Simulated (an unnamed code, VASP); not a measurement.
# ZnBr2: VASP beside the unnamed code, part 2 of 2

Wanted: the spread between two codes on one cell, functional and k mesh. The cell is taken from a series of VASP runs on this material, whose earlier steps may have relaxed, scaled or displaced it; both programs get it as it stands.

VASP 6.6.1 and the unnamed code.

So far. Step 2 (unnamed code: single point, PBEsol): The run ends at a pressure of -1.62 GPa, with forces up to 0.031 eV/Å. Step 3 (VASP: single point, PBEsol): The run ends at a pressure of -1.67 GPa, with forces up to 0.0016 eV/Å.

## Step 6: VASP: single point, PBEsol, spin-orbit coupling

Level of this step: PBEsol, spin-orbit coupling; plane waves and PAW (Zn, Br) (VASP).

A single point gives forces, pressure and levels at one fixed geometry, so differences don't come from the geometry; what else differs is listed under the comparison.

Contents of INCAR:

```
SYSTEM = ZnBr2
PREC = Accurate
ENCUT = 400
EDIFF = 1E-08
NELM = 100
ISMEAR = 0
SIGMA = 0.02
LREAL = .FALSE.
ALGO = Normal
GGA = PS
LNONCOLLINEAR = .TRUE.
MAGMOM = 0 0 0 0 0 0 0 0 0
NBANDS = 38
GGA_COMPAT = .FALSE.
LASPH = .TRUE.
LSORBIT = .TRUE.
LORBIT = 11
LWAVE = .FALSE.
LCHARG = .FALSE.
KPAR = 4
```

Contents of POSCAR:

```
ZnBr2
1.0
    3.1604700000     -2.1405320000      0.0000000000
    3.1604700000      2.1405320000      0.0000000000
   -1.2406700000      0.0000000000      6.9558430000
Zn Br
1 2
Direct
    0.0000000000      0.0000000000      0.0000000000
    0.2703384834      0.2703384834      0.7969717345
    0.7296615166      0.7296615166      0.2030282655
```

Contents of KPOINTS:

```
Automatic mesh
0
Gamma
8 8 4
0 0 0
```

Contents of KPOINTS_OPT:

```
points round the band edges
26
Reciprocal
  0.5000000000   0.0000000000   0.5000000000 1
  0.0000000000   0.0000000000   0.0000000000 1
  0.4959759646  -0.0040240354   0.5015796701 1
  0.5040240354   0.0040240354   0.4984203299 1
  0.5027254100  -0.0027254100   0.5000000000 1
  0.4972745900   0.0027254100   0.5000000000 1
  0.5000000000   0.0000000000   0.4911435456 1
  0.5000000000   0.0000000000   0.5088564544 1
  0.4849098673  -0.0150901327   0.5059237629 1
  0.5150901327   0.0150901327   0.4940762371 1
  0.5102202875  -0.0102202875   0.5000000000 1
  0.4897797125   0.0102202875   0.5000000000 1
  0.5000000000   0.0000000000   0.4667882961 1
  0.5000000000   0.0000000000   0.5332117039 1
 -0.0040240354  -0.0040240354   0.0015796701 1
  0.0040240354   0.0040240354  -0.0015796701 1
  0.0027254100  -0.0027254100   0.0000000000 1
 -0.0027254100   0.0027254100   0.0000000000 1
  0.0000000000   0.0000000000  -0.0088564544 1
  0.0000000000   0.0000000000   0.0088564544 1
 -0.0150901327  -0.0150901327   0.0059237629 1
  0.0150901327   0.0150901327  -0.0059237629 1
  0.0102202875  -0.0102202875   0.0000000000 1
 -0.0102202875   0.0102202875   0.0000000000 1
  0.0000000000   0.0000000000  -0.0332117039 1
  0.0000000000   0.0000000000   0.0332117039 1
```

PAW data sets: Zn and Br (PBE family, release 64).

Command:

```bash
> mpirun -np 4 vasp_ncl
```

Numbers of over 12 decimals in the logs are rounded to 6 here.

The program printed:

```text
[banner, memory and clock lines left out]
running    4 mpi-ranks, on    1 nodes
[...]
[... a notice as in an earlier step ...]

 LDA part: xc-table for (Slater+PW92), standard interpolation
 POSCAR, INCAR and KPOINTS ok, starting setup
[...]
entering main loop
       N       E                     dE             d eps       ncg     rms          rms(c)
DAV:   1     0.185721622870E+03    0.18572E+03   -0.97452E+03  5928   0.111E+03
DAV:   2     0.161798433419E+02   -0.16954E+03   -0.15993E+03  6550   0.277E+02
DAV:   3    -0.741167582946E+01   -0.23592E+02   -0.23382E+02  6788   0.110E+02
DAV:   4    -0.802883335609E+01   -0.61716E+00   -0.61558E+00  7134   0.198E+01
[...]
DAV:  16    -0.761142524939E+01   -0.15086E-06   -0.25069E-07  6254   0.468E-03    0.672E-04
DAV:  17    -0.761142528291E+01   -0.33517E-07   -0.70242E-08  6672   0.183E-03    0.367E-04
DAV:  18    -0.761142528692E+01   -0.40104E-08   -0.17697E-09  5014   0.416E-04
   1 F= -.76114253E+01 E0= -.76114253E+01  d E =-.216145E-19  mag=    -0.0000     0.0000    -0.0000
 Start KPOINTS_OPT (optional k-point list driver)
k-point batch [1-26\26]
       N       E                     dE             ncg
DAV:   1     0.160567203422E+04   -0.79120E+04     1976
DAV:   2    -0.285828087722E+04   -0.44640E+04     2204
DAV:   3    -0.346615826220E+04   -0.60788E+03     2280
DAV:   4    -0.348154730988E+04   -0.15389E+02     2286
[...]
DAV:   8    -0.348171010572E+04   -0.21130E-05     2324
DAV:   9    -0.348171010579E+04   -0.71268E-07     2294
DAV:  10    -0.348171010579E+04   -0.25570E-08     1492
```

Hardware: 4 MPI ranks of Intel Xeon 6975P-C (Granite Rapids), shared host.

From OUTCAR (step 6):

```text
  Total       -0.9660647     -1.7879469     -0.1667444      0.0000000      0.0000000      0.0124528
  in kB      -16.4461260    -30.4377144     -2.8386288      0.0000000      0.0000000      0.2119942
  external PRESSURE =     -16.5741564 kB  Pullay stress =       0.0000000 kB

 POSITION                                       TOTAL-FORCE (eV/Angst)
 -----------------------------------------------------------------------------------
      0.00000      0.00000      0.00000         0.000000      0.000000      0.000000
      0.72001      0.00000      5.54361        -0.005171      0.000000     -0.001345
      4.36026      0.00000      1.41223         0.005171      0.000000      0.001345
 -----------------------------------------------------------------------------------
    total drift:                               -0.000000      0.000000      0.000000

  FREE ENERGIE OF THE ION-ELECTRON SYSTEM (eV)
  ---------------------------------------------------
  free  energy   TOTEN  =        -7.6114252869 eV

  energy  without entropy=       -7.6114252869  energy(sigma->0) =       -7.61142529

 magnetization (x)
# of ion       s       p       d       tot
------------------------------------------
    1        0.000   0.000   0.000   0.000
    2        0.000   0.000   0.000   0.000
    3        0.000   0.000   0.000   0.000
--------------------------------------------------
tot          0.000   0.000   0.000   0.000

 magnetization (y)
# of ion       s       p       d       tot
------------------------------------------
    1        0.000   0.000   0.000   0.000
    2        0.000   0.000   0.000   0.000
    3        0.000   0.000   0.000   0.000
--------------------------------------------------
tot          0.000   0.000   0.000   0.000

 magnetization (z)
# of ion       s       p       d       tot
------------------------------------------
    1        0.000   0.000   0.000   0.000
    2        0.000   0.000   0.000   0.000
    3        0.000   0.000   0.000   0.000
--------------------------------------------------
tot          0.000   0.000   0.000   0.000

[... 1 part as in an earlier step ...]

[... 2 further parts left out ...]
[key lines of the parts left out:]
E-fermi :  -1.0599
```

The run ends at a pressure of -1.66 GPa, with forces up to 0.0053 eV/Å.

## Step 7: unnamed code: single point, PBEsol, spin-orbit coupling

The same cell, functional, mesh and smearing now go to the unnamed code, which takes its cutoff from its data sets.

The cell is taken from a series of VASP runs on this material, whose earlier steps may have relaxed, scaled or displaced it; both programs get it as it stands.

Contents of input.yaml:

```yaml
crystal:
  lattice:
    - [3.16047, -2.140532, 0.0]
    - [3.16047, 2.140532, 0.0]
    - [-1.24067, 0.0, 6.955843]
  atoms:
    - { symbol: Zn, position: [0.0, 0.0, 0.0] }
    - { symbol: Br, position: [0.2703384834, 0.2703384834, 0.7969717345] }
    - { symbol: Br, position: [0.7296615166, 0.7296615166, 0.2030282655] }
hamiltonian:
  xc: pbesol
  pseudopotentials: { kind: paw_fr }
magnetization:
  noncollinear: true
  spin_orbit: true
kpoints:
  mp_grid: { grid: [8, 8, 4] }
scf:
  occupations: { method: gaussian, width: 0.02 }
  n_extra_bands: 8
output:
  forces: true
  stress: true
  eigenvalues: true
```

Command:

```bash
> dft run input.yaml --threads 2 --pin off --max-ram 4608MiB --backend cpu --events-out ev --progress --plain --runs-dir out
```

The program printed:

```text
[...]
non-collinear run that drives no moment, with spin-orbit: no starting moment large enough to seed its density (crystal.atoms[].spin), no starting occupations that ask for one, no magnetisation constraint and no magnetic field, so the semilocal B_xc is pinned to zero
Crystal: 3 atoms, lattice volume = 94.114 Å³
[...]
k-point 0: bands = [... 22 lower, 1.2883, 1.2883, 1.3976, 1.3976, 4.4875, 4.4875, 6.3651, 6.3651, ... 4 higher]
  k-point 1: bands = [... 22 lower, 1.2595, 1.2595, 1.3278, 1.3278, 4.7899, 4.7899, 6.3821, 6.3821, ... 4 higher]
  k-point 2: bands = [... 22 lower, 1.2142, 1.2142, 1.3167, 1.3167, 5.0966, 5.0966, 6.3919, 6.3919, ... 4 higher]
  k-point 77: bands = [... 22 lower, 0.6533, 0.6533, 1.0112, 1.0112, 4.8784, 4.8784, 7.3146, 7.3146, ... 4 higher]
[key lines of the parts left out:]
SCF converged after 9 iterations
Magnetization: |M| = 0.0000 μB,  M = (+0.0000, +0.0000, +0.0000) μB
Free energy (F): -8756.895969 eV
Fermi energy:    2.972250 eV
P = ⅓ Tr σ = -1.5955 GPa (-15.955 kbar)
```

The job ended after 21 s (2 threads of Arm Neoverse V2, shared host; peak memory 0.71 GiB).

The run ends at a pressure of -1.60 GPa, with forces up to 0.027 eV/Å.

## Step 8: Differences

What differs besides the data sets and the points named for the pairs above, as far as they apply: spin-orbit coupling enters by fully relativistic files in the unnamed code and inside the spheres in VASP. Total energies have different zeros and are not compared.

The two programs side by side:

| quantity | unnamed code | VASP | difference |
| --- | --- | --- | --- |
| pressure (GPa) | -1.60 | -1.66 | +0.06 |
| gap on the k mesh (eV) | 3.030 | 3.025 | +0.005 |

At this near-relaxed geometry the largest component of a force difference is 20 meV/Å. A gap on the mesh is an upper bound, since the band edges may lie between its points. The unnamed code's pressure holds a Pulay correction of 0.04 GPa; VASP's holds none.

## Step 9: VASP: band structure, PBEsol

Levels along a path test the potential and the projectors away from the mesh points. The cell compared in this pair holds 93.64 Å³, against 94.11 Å³ for the pair before.

Contents of INCAR:

```
SYSTEM = ZnBr2
PREC = Accurate
ENCUT = 400
EDIFF = 1E-06
NELM = 100
ISMEAR = 0
SIGMA = 0.02
LREAL = .FALSE.
ALGO = Normal
GGA = PS
NBANDS = 26
LORBIT = 11
LWAVE = .FALSE.
LCHARG = .FALSE.
KPAR = 4
ISIF = 2
```

Contents of POSCAR:

```
ZnBr2
1.0
    3.1604700000     -2.1405320000      0.0000000000
    3.1604700000      2.1405320000      0.0000000000
   -1.2406700000      0.0000000000      6.9210637850
Zn Br
1 2
Direct
    0.0000000000      0.0000000000      0.0000000000
    0.2702424053      0.2702424053      0.7959869180
    0.7297575947      0.7297575947      0.2040130820
```

KPOINTS is that of step 6.

Contents of KPOINTS_OPT:

```
Line mode
16
Line-mode
Reciprocal
  0.00000000   0.00000000   0.00000000 GAMMA
 -0.50000000  -0.50000000   0.00000000 Y

 -0.50000000  -0.50000000   0.00000000 Y
 -0.52486203  -0.52486203   0.31348045 F

 -0.52486203  -0.52486203   0.31348045 F
 -0.50000000  -0.50000000   0.50000000 L

 -0.50000000  -0.50000000   0.50000000 L
 -0.65041159  -0.34958841   0.50000000 I

 -0.34958841   0.34958841   0.50000000 I1
  0.00000000   0.00000000   0.50000000 Z

  0.00000000   0.00000000   0.50000000 Z
 -0.47513797  -0.47513797   0.68651955 F1

 -0.50000000  -0.50000000   0.00000000 Y
 -0.63163692  -0.36836308   0.00000000 X1

 -0.36836308   0.36836308   0.00000000 X
  0.00000000   0.00000000   0.00000000 GAMMA

  0.00000000   0.00000000   0.00000000 GAMMA
 -0.50000000   0.00000000   0.00000000 N

 -0.50000000   0.00000000   0.50000000 M
  0.00000000   0.00000000   0.00000000 GAMMA
```

Command:

```bash
> mpirun -np 4 vasp_std
```

The program printed:

```text
[... set-up lines as in an earlier step ...]
 entering main loop
       N       E                     dE             d eps       ncg     rms          rms(c)
DAV:   1     0.164231686498E+03    0.16423E+03   -0.97260E+03  4056   0.808E+02
DAV:   2     0.105322530076E+02   -0.15370E+03   -0.14191E+03  4444   0.212E+02
DAV:   3    -0.765730232599E+01   -0.18190E+02   -0.18005E+02  5076   0.756E+01
DAV:   4    -0.797373844056E+01   -0.31644E+00   -0.31615E+00  4642   0.109E+01
[...]
DAV:  11    -0.754848926857E+01   -0.25702E-04   -0.24220E-05  4448   0.399E-02    0.755E-03
DAV:  12    -0.754849112358E+01   -0.18550E-05   -0.61112E-06  4922   0.306E-02    0.292E-03
DAV:  13    -0.754849179118E+01   -0.66759E-06   -0.97509E-07  3924   0.589E-03
   1 F= -.75484918E+01 E0= -.75484918E+01  d E =-.176871E-19
 Start KPOINTS_OPT (optional k-point list driver)
k-point batch [1-78\160]
       N       E                     dE             ncg
DAV:   1     0.660068849946E+03   -0.50641E+05     4056
DAV:   2    -0.110778647486E+05   -0.11738E+05     4542
DAV:   3    -0.124305009956E+05   -0.13526E+04     5090
DAV:   4    -0.124526417889E+05   -0.22141E+02     4600
DAV:   5    -0.124527874588E+05   -0.14567E+00     5232
DAV:   6    -0.124527893381E+05   -0.18793E-02     4828
DAV:   7    -0.124527893715E+05   -0.33451E-04     5238
DAV:   8    -0.124527893722E+05   -0.61297E-06     3486
[...]
k-point batch [157-160\160]
       N       E                     dE             ncg
DAV:   1     0.367709270315E+05    0.17897E+02      208
DAV:   2     0.361289371208E+05   -0.64199E+03      224
DAV:   3     0.360534880120E+05   -0.75449E+02      240
DAV:   4     0.360521144401E+05   -0.13736E+01      254
DAV:   5     0.360521049520E+05   -0.94880E-02      254
DAV:   6     0.360521048190E+05   -0.13300E-03      244
DAV:   7     0.360521048164E+05   -0.26665E-05      262
DAV:   8     0.360521048163E+05   -0.55115E-07      172
```

From OUTCAR (step 9):

```text
  Total       -0.9665583     -1.8092147     -0.1665116      0.0000000      0.0000000      0.0044994
  in kB      -16.5372165    -30.9545470     -2.8489106      0.0000000      0.0000000      0.0769818
  external PRESSURE =     -16.7802247 kB  Pullay stress =       0.0000000 kB

 POSITION                                       TOTAL-FORCE (eV/Angst)
 -----------------------------------------------------------------------------------
      0.00000      0.00000      0.00000         0.000000      0.000000      0.000000
      0.72063      0.00000      5.50908        -0.002577      0.000000     -0.000679
      4.35964      0.00000      1.41199         0.002577      0.000000      0.000679
 -----------------------------------------------------------------------------------
    total drift:                               -0.000000     -0.000000      0.000000

  FREE ENERGIE OF THE ION-ELECTRON SYSTEM (eV)
  ---------------------------------------------------
  free  energy   TOTEN  =        -7.5484917912 eV

  energy  without entropy=       -7.5484917912  energy(sigma->0) =       -7.54849179

[... 3 further parts left out ...]
[key lines of the parts left out:]
E-fermi :  -1.0936
```

The run ends at a pressure of -1.68 GPa, with forces up to 0.0027 eV/Å.

## Step 10: unnamed code: band structure, PBEsol

The same cell, functional, mesh and smearing now go to the unnamed code, which takes its cutoff from its data sets.

The cell is taken from a series of VASP runs on this material, whose earlier steps may have relaxed, scaled or displaced it; both programs get it as it stands.

Contents of input.yaml:

```yaml
crystal:
  lattice:
    - [3.16047, -2.140532, 0.0]
    - [3.16047, 2.140532, 0.0]
    - [-1.24067, 0.0, 6.921063785]
  atoms:
    - { symbol: Zn, position: [0.0, 0.0, 0.0] }
    - { symbol: Br, position: [0.2702424053, 0.2702424053, 0.795986918] }
    - { symbol: Br, position: [0.7297575947, 0.7297575947, 0.204013082] }
hamiltonian:
  xc: pbesol
  pseudopotentials: { kind: paw }
kpoints:
  mp_grid: { grid: [8, 8, 4] }
  band_path:
    path:
      - [0.0, 0.0, 0.0]
      - [-0.16667, -0.16667, 0.0]
      - [-0.33333, -0.33333, 0.0]
      - [-0.5, -0.5, 0.0]
      - [-0.50829, -0.50829, 0.10449]
      - [-0.51823, -0.51823, 0.22989]
      - [-0.52486, -0.52486, 0.31348]
      - [-0.51492, -0.51492, 0.38809]
      - [-0.50663, -0.50663, 0.45026]
      - [-0.51003, -0.48997, 0.5]
      - [-0.56016, -0.43984, 0.5]
      - [-0.62033, -0.37967, 0.5]
      - [-0.32628, 0.32628, 0.5]
      - [-0.18645, 0.18645, 0.5]
      - [-0.06992, 0.06992, 0.5]
      - [-0.06335, -0.06335, 0.52487]
      - [-0.22173, -0.22173, 0.58704]
      - [-0.41179, -0.41179, 0.66165]
      - [-0.51755, -0.48245, 0.0]
      - [-0.57021, -0.42979, 0.0]
      - [-0.61409, -0.38591, 0.0]
      - [-0.29469, 0.29469, 0.0]
      - [-0.1719, 0.1719, 0.0]
      - [-0.02456, 0.02456, 0.0]
      - [-0.1, 0.0, 0.0]
      - [-0.3, 0.0, 0.0]
      - [-0.46667, 0.0, 0.0]
      - [-0.5, 0.0, 0.5]
      - [-0.36667, 0.0, 0.36667]
      - [-0.2, 0.0, 0.2]
      - [0.0, 0.0, 0.0]
    npoints: 1
scf:
  occupations: { method: gaussian, width: 0.02 }
  n_extra_bands: 7
output:
  forces: true
  stress: true
  eigenvalues: true
  write_density: true
  write_potential: true
  elf: true
  volumetric_format: npy
```

Command:

```bash
> dft run input.yaml --threads 2 --pin off --max-ram 4608MiB --backend cpu --events-out ev --progress --plain --runs-dir out
```

The program printed:

```text
[...]
Crystal: 3 atoms, lattice volume = 93.643 Å³
Basis set: ecut = 420 eV, 1841 PW (Γ), exchange–correlation on 54×54×96 points (8 copies of the dense FFT grid, shifted against one another)
Bands: 20, of which v1, the nominal top of the filled ones, is band 13 counted from 1 (12 counted from 0)
Symmetry: 4 space group operations
[...]
k-points: 78 of 256
[...]
k-point 0: bands = [... 9 lower, 0.9266, 1.1140, 1.2685, 1.3425, 4.5198, 6.4061, 7.8556, 9.7109, ... 3 higher]
  k-point 1: bands = [... 9 lower, 0.9402, 1.0976, 1.1747, 1.2984, 4.8293, 6.4247, 7.8704, 9.3839, ... 3 higher]
  k-point 2: bands = [... 9 lower, 0.9573, 1.0776, 1.0815, 1.2969, 5.1424, 6.4359, 7.8857, 9.1041, ... 3 higher]
  k-point 77: bands = [... 9 lower, -0.7022, 0.0303, 0.7839, 0.9633, 4.9198, 7.3645, 9.4226, 9.5725, ... 3 higher]
[key lines of the parts left out:]
SCF converged after 7 iterations
Free energy (F): -8756.126908 eV
Fermi energy:    2.977833 eV
P = ⅓ Tr σ = -1.6287 GPa (-16.287 kbar)
```

Elapsed: 5.3 s, on 2 threads; peak memory 0.41 GiB; 10 s of CPU time.

## Step 11: Comparison

The two programs side by side:

| quantity | unnamed code | VASP | difference |
| --- | --- | --- | --- |
| pressure (GPa) | -1.63 | -1.68 | +0.05 |
| gap over the path points (eV) | 3.084 | 3.076 | +0.008 |

Levels at points of the path, from each program's valence-band top (eV; 4 filled, then empty):

| k (reciprocal lattice) | unnamed code | VASP |
| --- | --- | --- |
| 0.000 0.000 0.000 | -0.51 -0.32 -0.17 -0.09 3.08 4.97 6.42 | -0.51 -0.32 -0.17 -0.09 3.08 4.96 6.41 |
| -0.167 -0.167 0.000 | -1.07 -0.80 -0.32 -0.28 3.99 5.53 7.12 | -1.07 -0.80 -0.31 -0.27 3.98 5.52 7.11 |
| -0.333 -0.333 0.000 | -1.84 -1.36 -0.50 -0.28 3.78 5.66 7.72 | -1.84 -1.36 -0.50 -0.28 3.77 5.65 7.71 |
| -0.500 -0.500 0.000 | -2.17 -1.40 -0.59 -0.26 3.29 5.55 7.40 | -2.17 -1.40 -0.59 -0.26 3.28 5.54 7.40 |
| -0.508 -0.508 0.104 | -2.17 -1.40 -0.60 -0.28 3.31 5.59 7.45 | -2.17 -1.40 -0.60 -0.28 3.30 5.58 7.44 |
| -0.518 -0.518 0.230 | -2.15 -1.40 -0.61 -0.36 3.38 5.72 7.60 | -2.16 -1.40 -0.61 -0.35 3.37 5.71 7.60 |
| -0.525 -0.525 0.313 | -2.14 -1.39 -0.63 -0.41 3.44 5.82 7.76 | -2.15 -1.39 -0.63 -0.41 3.43 5.82 7.76 |
| -0.515 -0.515 0.388 | -2.14 -1.40 -0.64 -0.45 3.46 5.89 7.94 | -2.14 -1.40 -0.64 -0.45 3.46 5.88 7.93 |
| -0.507 -0.507 0.450 | -2.14 -1.40 -0.65 -0.47 3.48 5.92 7.98 | -2.14 -1.41 -0.65 -0.47 3.47 5.91 7.97 |
| -0.510 -0.490 0.500 | -2.14 -1.41 -0.65 -0.47 3.49 5.94 7.97 | -2.15 -1.41 -0.65 -0.47 3.48 5.93 7.96 |

At this near-relaxed geometry the largest component of a force difference is 22 meV/Å. Among the levels compared at these points, filled levels agree within 4 meV and empty ones within 12 meV. The unnamed code's pressure holds a Pulay correction of 0.04 GPa; VASP's holds none.

## Step 12: What the set-up changes

Further runs change the set-up of one program: the unnamed code's method, potentials or start, or VASP's data sets, cutoff or form of LDA. The table gives the unnamed code less VASP for each quantity, since a change that brings one quantity closer may part another.

| run | r.m.s. force difference (meV/Å) | pressure (GPa) | gap over the path points (eV) |
| --- | --- | --- | --- |
| as above | 14 | 0.049 | 0.0081 |
| cores kept as stored | 13 | 0.063 | 0.0062 |
| unnamed code's larger PAW set (cutoff 800 eV) | 14 | 0.049 | 0.013 |
| norm-conserving potentials (cutoff 1143 eV) | 14 | 0.030 | 0.018 |

Wall times of the further runs, in the table's order: the unnamed code 4.8 s, the unnamed code 23 s and the unnamed code 21 s, on 2 threads of Arm Neoverse V2, shared host.

## Step 13: Results

- r.m.s. force difference (single point, PBEsol): 14 meV/Å
- difference in gap on the k mesh (single point, PBEsol, spin-orbit coupling): 0.0053 eV
- r.m.s. force difference (single point, PBEsol, spin-orbit coupling): 11 meV/Å
- r.m.s. force difference (band structure, PBEsol): 14 meV/Å

The r.m.s. force difference is 14 meV/Å (band structure, PBEsol), beyond the 12 meV/Å picked in this series as the mark of a large difference. Single point, PBEsol, the unnamed code's larger PAW set (cutoff 800 eV): the difference in gap on the k mesh goes from 0.0081 to 0.013 eV. Single point, PBEsol, norm-conserving potentials (cutoff 1143 eV): the difference in pressure goes from 0.054 to 0.035 GPa; the difference in gap on the k mesh goes from 0.0081 to 0.018 eV. Band structure, PBEsol, cores kept as stored: the difference in pressure goes from 0.049 to 0.063 GPa. Band structure, PBEsol, the unnamed code's larger PAW set (cutoff 800 eV): the difference in gap over the path points goes from 0.0081 to 0.013 eV. Band structure, PBEsol, norm-conserving potentials (cutoff 1143 eV): the difference in pressure goes from 0.049 to 0.030 GPa; the difference in gap over the path points goes from 0.0081 to 0.018 eV. 2 further runs of this series are not shown here. How closely two codes agree says nothing of how well the functional describes the real material.

[Lines on the potential files, build, host, timing and source positions are cut from VASP's logs without a mark.]

[Logs are printed without paths, hosts, clocks, repeated set-up lines and the standing remarks that a program may print on its own settings, such as how far it seeks lower states.]

[Hosts, paths, dates, database ids (printed as entryN), source tags and the programs' standing remarks are cut or masked in the printed files.]
